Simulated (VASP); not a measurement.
# Cs2PdCl4 (P4/mmm) in VASP: single point with r2SCAN

Aim: the single point of Cs2PdCl4 with r2SCAN.

Program: VASP 6.6.1. These are calculated values, not measurements. Logs are shortened: lines on timing, memory, paths and dates and some standing lists are left out, and cuts for length are marked.

**1. The cell of the first run**

It takes space group P4/mmm (No. 123, tetragonal). The conventional cell has a = 7.399 Å, b = 7.399 Å, c = 4.668 Å, α = 90.00°, β = 90.00°, γ = 90.00°. Cs (site symmetry mmm) has 8 Cl at 3.52 Å and 4 Pd at 4.37 Å and 2 Cs at 4.67 Å within 4.7 Å. Within 3.1 Å of Pd (site symmetry 4/mmm) lie 4 Cl at 2.31 Å. Cl (site symmetry m2m) has 1 Pd at 2.31 Å within 3.1 Å.

**2. Single point, r2SCAN**

File POSCAR:

```
Cs2PdCl4
1.0
    7.3987050000      0.0000000000      0.0000000000
    0.0000000000      7.3987050000      0.0000000000
    0.0000000000      0.0000000000      4.6684140000
Cs Pd Cl
2 1 4
Direct
    0.0000000000      0.5000000000      0.5000000000
    0.5000000000      0.0000000000      0.5000000000
    0.0000000000      0.0000000000      0.0000000000
    0.2210000000      0.2210000000      0.0000000000
    0.7790000000      0.2210000000      0.0000000000
    0.7790000000      0.7790000000      0.0000000000
    0.2210000000      0.7790000000      0.0000000000
```

File INCAR.step1:

```
PREC     = Accurate       # precision mode
ENCUT    = 520            # plane-wave cutoff, eV
ISMEAR   = -1             # smearing method
SIGMA    = 0.1            # smearing width, eV
LREAL    = False          # projectors in reciprocal space
LASPH    = True           # aspherical terms in the spheres
NELM     = 100            # most SCF steps
NBANDS   = 37             # bands
GGA      = PE             # functional
ALGO     = Normal         # electronic algorithm
EDIFF    = 1E-4           # SCF threshold, eV
LWAVE    = True           # write WAVECAR
LCHARG   = False          # write CHGCAR
```

File INCAR.step2:

```
PREC     = Accurate       # precision mode
ENCUT    = 520            # plane-wave cutoff, eV
EDIFF    = 1E-6           # SCF threshold, eV
ISMEAR   = -1             # smearing method
SIGMA    = 0.1            # smearing width, eV
LREAL    = False          # projectors in reciprocal space
LASPH    = True           # aspherical terms in the spheres
NELM     = 100            # most SCF steps
ALGO     = Normal         # electronic algorithm
ISIF     = 2              # what is computed and relaxed
LWAVE    = False          # write WAVECAR
LCHARG   = True           # write CHGCAR
METAGGA  = R2SCAN         # meta-GGA
LMIXTAU  = True         
LELF     = True           # ELF
LVHAR    = True         
NBANDS   = 37             # bands
ISTART   = 1
```

File KPOINTS:

```
regular mesh
0
Gamma
  4 4 6
```

Potentials or basis: VASP PAW PBE potentials, release 64 (Cs_sv, Pd, Cl).

The run is started by

```bash
$ cat potpaw_PBE.64/Cs_sv/POTCAR potpaw_PBE.64/Pd/POTCAR potpaw_PBE.64/Cl/POTCAR > POTCAR
$ cp INCAR.step1 INCAR
$ mpirun -np 1 vasp_std > vasp.out
$ cp INCAR.step2 INCAR
$ mpirun -np 1 vasp_std > vasp.out
```

OUTCAR:

```text
PREC = Accurate
   ENCUT = 520
   EDIFF = 1E-6
   ISMEAR = -1
   LREAL = False
   LASPH = True
   NELM = 100
   ISIF = 2
   METAGGA = R2SCAN
   ISTART = 1

 ion  position               nearest neighbor table
   1  0.000  0.500  0.500-
   2  0.500  0.000  0.500-
   3  0.000  0.000  0.000-   4 2.31   5 2.31   6 2.31   7 2.31
   4  0.221  0.221  0.000-   3 2.31
   5  0.779  0.221  0.000-   3 2.31
   6  0.779  0.779  0.000-   3 2.31
   7  0.221  0.779  0.000-   3 2.31

  LATTYP: Found a simple tetragonal cell.
 ALAT       =     7.3987050000
 C/A-ratio  =     0.6309771778

  Lattice vectors:

 A1 = (   7.3987050000,   0.0000000000,   0.0000000000)
 A2 = (   0.0000000000,   7.3987050000,   0.0000000000)
 A3 = (   0.0000000000,   0.0000000000,   4.6684140000)

Analysis of symmetry for initial positions (statically):
=====================================================================
 Subroutine PRICEL returns:
 Original cell was already a primitive cell.

 Routine SETGRP: Setting up the symmetry group for a
 simple tetragonal supercell.

 Subroutine GETGRP returns: Found 16 space group operations
 (whereof 16 operations were pure point group operations)
 out of a pool of 16 trial point group operations.

The static configuration has the point symmetry D_4h.

Analysis of symmetry for dynamics (positions and initial velocities):
=====================================================================
 Subroutine PRICEL returns:
 Original cell was already a primitive cell.

 Routine SETGRP: Setting up the symmetry group for a
 simple tetragonal supercell.

 Subroutine GETGRP returns: Found 16 space group operations
 (whereof 16 operations were pure point group operations)
 out of a pool of 16 trial point group operations.

The dynamic configuration has the point symmetry D_4h.

 Subroutine INISYM returns: Found 16 space group operations
 (whereof 16 operations are pure point group operations),
 and found     1 'primitive' translations

----------------------------------------------------------------------------------------

                                     Primitive cell

  volume of cell :     255.5529

  direct lattice vectors                    reciprocal lattice vectors
     7.398705000  0.000000000  0.000000000     0.135158788  0.000000000  0.000000000
     0.000000000  7.398705000  0.000000000     0.000000000  0.135158788  0.000000000
     0.000000000  0.000000000  4.668414000     0.000000000  0.000000000  0.214205510

  length of vectors
     7.398705000  7.398705000  4.668414000     0.135158788  0.135158788  0.214205510

  position of ions in fractional coordinates (direct lattice)
     0.000000000  0.500000000  0.500000000
     0.500000000  0.000000000  0.500000000
     0.000000000  0.000000000  0.000000000
     0.221000000  0.221000000  0.000000000
     0.779000000  0.221000000  0.000000000
     0.779000000  0.779000000  0.000000000
     0.221000000  0.779000000  0.000000000

  ion indices of the primitive-cell ions
   primitive index   ion index
                 1           1
                 2           2
                 3           3
                 4           4
                 5           5
                 6           6
                 7           7

----------------------------------------------------------------------------------------

 KPOINTS: regular mesh

Automatic generation of k-mesh.
 Grid dimensions read from file:
 generate k-points for:    4    4    6

 Generating k-lattice:

  Cartesian coordinates                     Fractional coordinates (reciprocal lattice)
     0.033789697  0.000000000  0.000000000     0.250000000  0.000000000  0.000000000
     0.000000000  0.033789697  0.000000000     0.000000000  0.250000000  0.000000000
     0.000000000  0.000000000  0.035700918     0.000000000  0.000000000  0.166666667

  Length of vectors
     0.033789697  0.033789697  0.035700918

  Shift w.r.t. Gamma in fractional coordinates (k-lattice)
     0.000000000  0.000000000  0.000000000

 Subroutine IBZKPT returns following result:
 ===========================================

 Found     24 irreducible k-points:

 Following reciprocal coordinates:
            Coordinates               Weight
  0.000000  0.000000  0.000000      1.000000
  0.250000  0.000000  0.000000      4.000000
  0.500000  0.000000  0.000000      2.000000
  0.250000  0.250000  0.000000      4.000000
  0.500000  0.250000  0.000000      4.000000
  0.500000  0.500000  0.000000      1.000000
[... 16 lines left out ...]
  0.500000  0.250000  0.500000      4.000000
  0.500000  0.500000  0.500000      1.000000
   k-points           NKPTS =     24   k-points in BZ     NKDIM =     24   number of bands    NBANDS=     37
   number of dos      NEDOS =    301   number of ions     NIONS =      7
   total plane-waves  NPLWV = 112896
   dimension x,y,z NGX =    56 NGY =   56 NGZ =   36
   dimension x,y,z NGXF=   112 NGYF=  112 NGZF=   72
   ions per type =               2   1   4
   NGX,Y,Z   is equivalent  to a cutoff of  12.58, 12.58, 12.82 a.u.
   NGXF,Y,Z  is equivalent  to a cutoff of  25.17, 25.17, 25.64 a.u.
 SYSTEM =  unknown system
   PREC   = accura    normal or accurate (medium, high low for compatibility)
   ISTART =      1    job   : 0-new  1-cont  2-samecut
   ICHARG =      0    charge: 1-file 2-atom 10-const
   ISPIN  =      1    spin polarized calculation?
   LNONCOLLINEAR =      F non collinear calculations
   LSORBIT =      F    spin-orbit coupling
   LASPH  =      T    aspherical Exc in radial PAW
   ENCUT  =  520.0 eV  38.22 Ry    6.18 a.u.  13.76 13.76  8.68*2*pi/ulx,y,z
   NELM   =    100;   NELMIN=  2; NELMDL=  0     # of ELM steps
   EDIFF  = 0.1E-05   stopping-criterion for ELM
   LREAL  =      F    real-space projection
   EDIFFG = 0.1E-04   stopping-criterion for IOM
   NSW    =      0    number of steps for IOM
   IBRION =     -1    ionic relax: 0-MD 1-quasi-New 2-CG
   NFREE  =      0    steps in history (QN), initial steepest desc. (CG)
   ISIF   =      2    stress and relaxation
   ISYM   =      2    0-nonsym 1-usesym 2-fastsym
   POTIM  = 0.5000    time-step for ionic-motion
   TEBEG  =    0.0;   TEEND  =   0.0 temperature during run
   PSTRESS=    0.0 pullay stress
   NELECT =      56.0000    total number of electrons
   NUPDOWN=      -1.0000    fix difference up-down
   EMIN   =  10.00;   EMAX   =-10.00  energy-range for DOS
   EFERMI =   0.00;   METHOD = LEGACY
   ISMEAR =    -1;   SIGMA  =   0.10  broadening in eV -4-tet -1-fermi 0-gaus
   EFERMI_NEDOS =   21; number of points for ismear=-14 and -15
   IALGO  =     38    algorithm
   IMIX   =      4    mixing-type and parameters
     AMIX     =   0.40;   BMIX     =  1.00
     AMIX_MAG =   1.60;   BMIX_MAG =  1.00
  volume/ion in A,a.u.               =      36.51       246.37
  Fermi-wavevector in a.u.,A,eV,Ry     =   0.986985  1.865131 13.253973  0.974140
  Thomas-Fermi vector in A             =   2.118406
   LORBIT       =      0    0 simple, 1 ext, 2 COOP (PROOUT), +10 PAW based schemes
   METAGGA = R2SCAN    functional components
   LHFCALC =     F    Hartree Fock is set to
   AEXX    =    0.0000 exact exchange contribution
   IVDW    =     0    specifies the selected vdW correction
   LEPSILON=     F    determine dielectric tensor
   LRPA    =     F    only Hartree local field effects (RPA)
 non-spin polarized calculation
  energy-cutoff  :      520.00
  volume of cell :      255.55
 maximum number of plane-waves:      6913
 NGX is ok and might be reduce to    56
   NGX = 27   NGY = 27   NGZ = 17

 number of electron      55.9999997 magnetization

 Free energy of the ion-electron system (eV)
  ---------------------------------------------------
  ext. energy  EPLUGINS =         0.00000000
  ---------------------------------------------------
  free energy    TOTEN  =      -108.63183421 eV

  energy without entropy =     -108.63175156  energy(sigma->0) =     -108.63179288

 E-fermi :   0.5513     XC(G=0):  -7.8078

 val. band max:       -0.5601126284   @ k =   0.5000   0.5000   0.0000
 cond. band min:       1.4510759555   @ k =   0.5000   0.5000   0.0000
 fundamental gap:      2.0111885839
 Fermi energy:         0.5513004450

 k-point     1 :       0.0000    0.0000    0.0000
  band No.  band energies     occupation
      1     -20.7628      2.00000
      2     -20.7428      2.00000
      3     -15.2900      2.00000
      4     -14.9042      2.00000
      5     -14.9042      2.00000
      6     -14.8083      2.00000
[... 29 lines left out ...]
     36       7.6360      0.00000
     37       7.6550      0.00000

 k-point     2 :       0.2500    0.0000    0.0000
  band No.  band energies     occupation
      1     -20.7598      2.00000
      2     -20.7456      2.00000
      3     -15.2925      2.00000
      4     -14.9027      2.00000
      5     -14.8920      2.00000
      6     -14.8210      2.00000
[... 29 lines left out ...]
     36       7.3637      0.00000
     37       7.6177      0.00000

 k-point     3 :       0.5000    0.0000    0.0000
  band No.  band energies     occupation
      1     -20.7528      2.00000
      2     -20.7525      2.00000
      3     -15.2949      2.00000
      4     -14.9013      2.00000
      5     -14.8715      2.00000
      6     -14.8420      2.00000
[... 29 lines left out ...]
     36       7.0051      0.00000
     37       7.1100      0.00000
[... 761 lines left out ...]
 k-point    23 :       0.5000    0.2500    0.5000
  band No.  band energies     occupation
      1     -20.7276      2.00000
      2     -20.7276      2.00000
      3     -15.2820      2.00000
      4     -14.9040      2.00000
      5     -14.8632      2.00000
      6     -14.8298      2.00000
[... 29 lines left out ...]
     36       7.7556      0.00000
     37       7.8054      0.00000

 k-point    24 :       0.5000    0.5000    0.5000
  band No.  band energies     occupation
      1     -20.7276      2.00000
      2     -20.7276      2.00000
      3     -15.2619      2.00000
      4     -14.8875      2.00000
      5     -14.8875      2.00000
      6     -14.8468      2.00000
[... 29 lines left out ...]
     36       7.5380      0.00000
     37       7.5380      0.00000

------------------------ aborting loop because EDIFF is reached ----------------------------------------

  FORCE on cell =-STRESS in cart. coord.  units (eV):
  Direction    XX          YY          ZZ          XY          YZ          ZX
  --------------------------------------------------------------------------------------
  -------------------------------------------------------------------------------------
  Total        0.9512249      0.9512249      0.4545799      0.0000000      0.0000000      0.0000000
  in kB        5.9636618      5.9636618      2.8499681      0.0000000      0.0000000      0.0000000
  external PRESSURE =       4.9257639 kB  Pullay stress =       0.0000000 kB

 VOLUME and BASIS-vectors are now :
 -----------------------------------------------------------------------------
  energy-cutoff  :      520.00
  volume of cell :      255.55
      direct lattice vectors                 reciprocal lattice vectors
     7.398705000  0.000000000  0.000000000     0.135158788  0.000000000  0.000000000
     0.000000000  7.398705000  0.000000000     0.000000000  0.135158788  0.000000000
     0.000000000  0.000000000  4.668414000     0.000000000  0.000000000  0.214205510

 POSITION                                       TOTAL-FORCE (eV/Angst)
 -----------------------------------------------------------------------------------
      0.00000      3.69935      2.33421         0.000000     -0.000000      0.000000
      3.69935      0.00000      2.33421         0.000000     -0.000000      0.000000
      0.00000      0.00000      0.00000         0.000000     -0.000000      0.000000
      1.63511      1.63511      0.00000         0.060618      0.060618      0.000000
      5.76359      1.63511      0.00000        -0.060618      0.060618     -0.000000
      5.76359      5.76359      0.00000        -0.060618     -0.060618      0.000000
      1.63511      5.76359      0.00000         0.060618     -0.060618      0.000000
 -----------------------------------------------------------------------------------
    total drift:                                0.000000      0.000000     -0.000000

  FREE ENERGIE OF THE ION-ELECTRON SYSTEM (eV)
  ---------------------------------------------------
  free  energy   TOTEN  =      -108.6318342108 eV

  energy  without entropy=     -108.6317515563  energy(sigma->0) =     -108.63179288
```

It took 11 min on 1 thread of Intel Xeon Platinum 8259CL at 2.50GHz (Skylake/Cascade Lake), shared host; peak memory 0.5 GiB.

What came out:

```
Free energy            : -108.6318 eV
Pressure               : 0.5 GPa
Largest force          : 0.086 eV/Å
Band gap on the k mesh : 2.01 eV
```

Forces in eV/Å, atoms in the order of the input:
```
Cs   0.000  0.000  0.000
Cs   0.000  0.000  0.000
Pd   0.000  0.000  0.000
Cl   0.061  0.061  0.000
Cl  -0.061  0.061  0.000
Cl  -0.061 -0.061  0.000
Cl   0.061 -0.061  0.000
```

Caveat: the PAW data sets were made with another functional, which shifts forces and pressure a little; spin-orbit coupling is left out, which moves the levels of the heavy elements. r2SCAN opens gaps a little over a GGA but as a rule still falls short of measured ones.
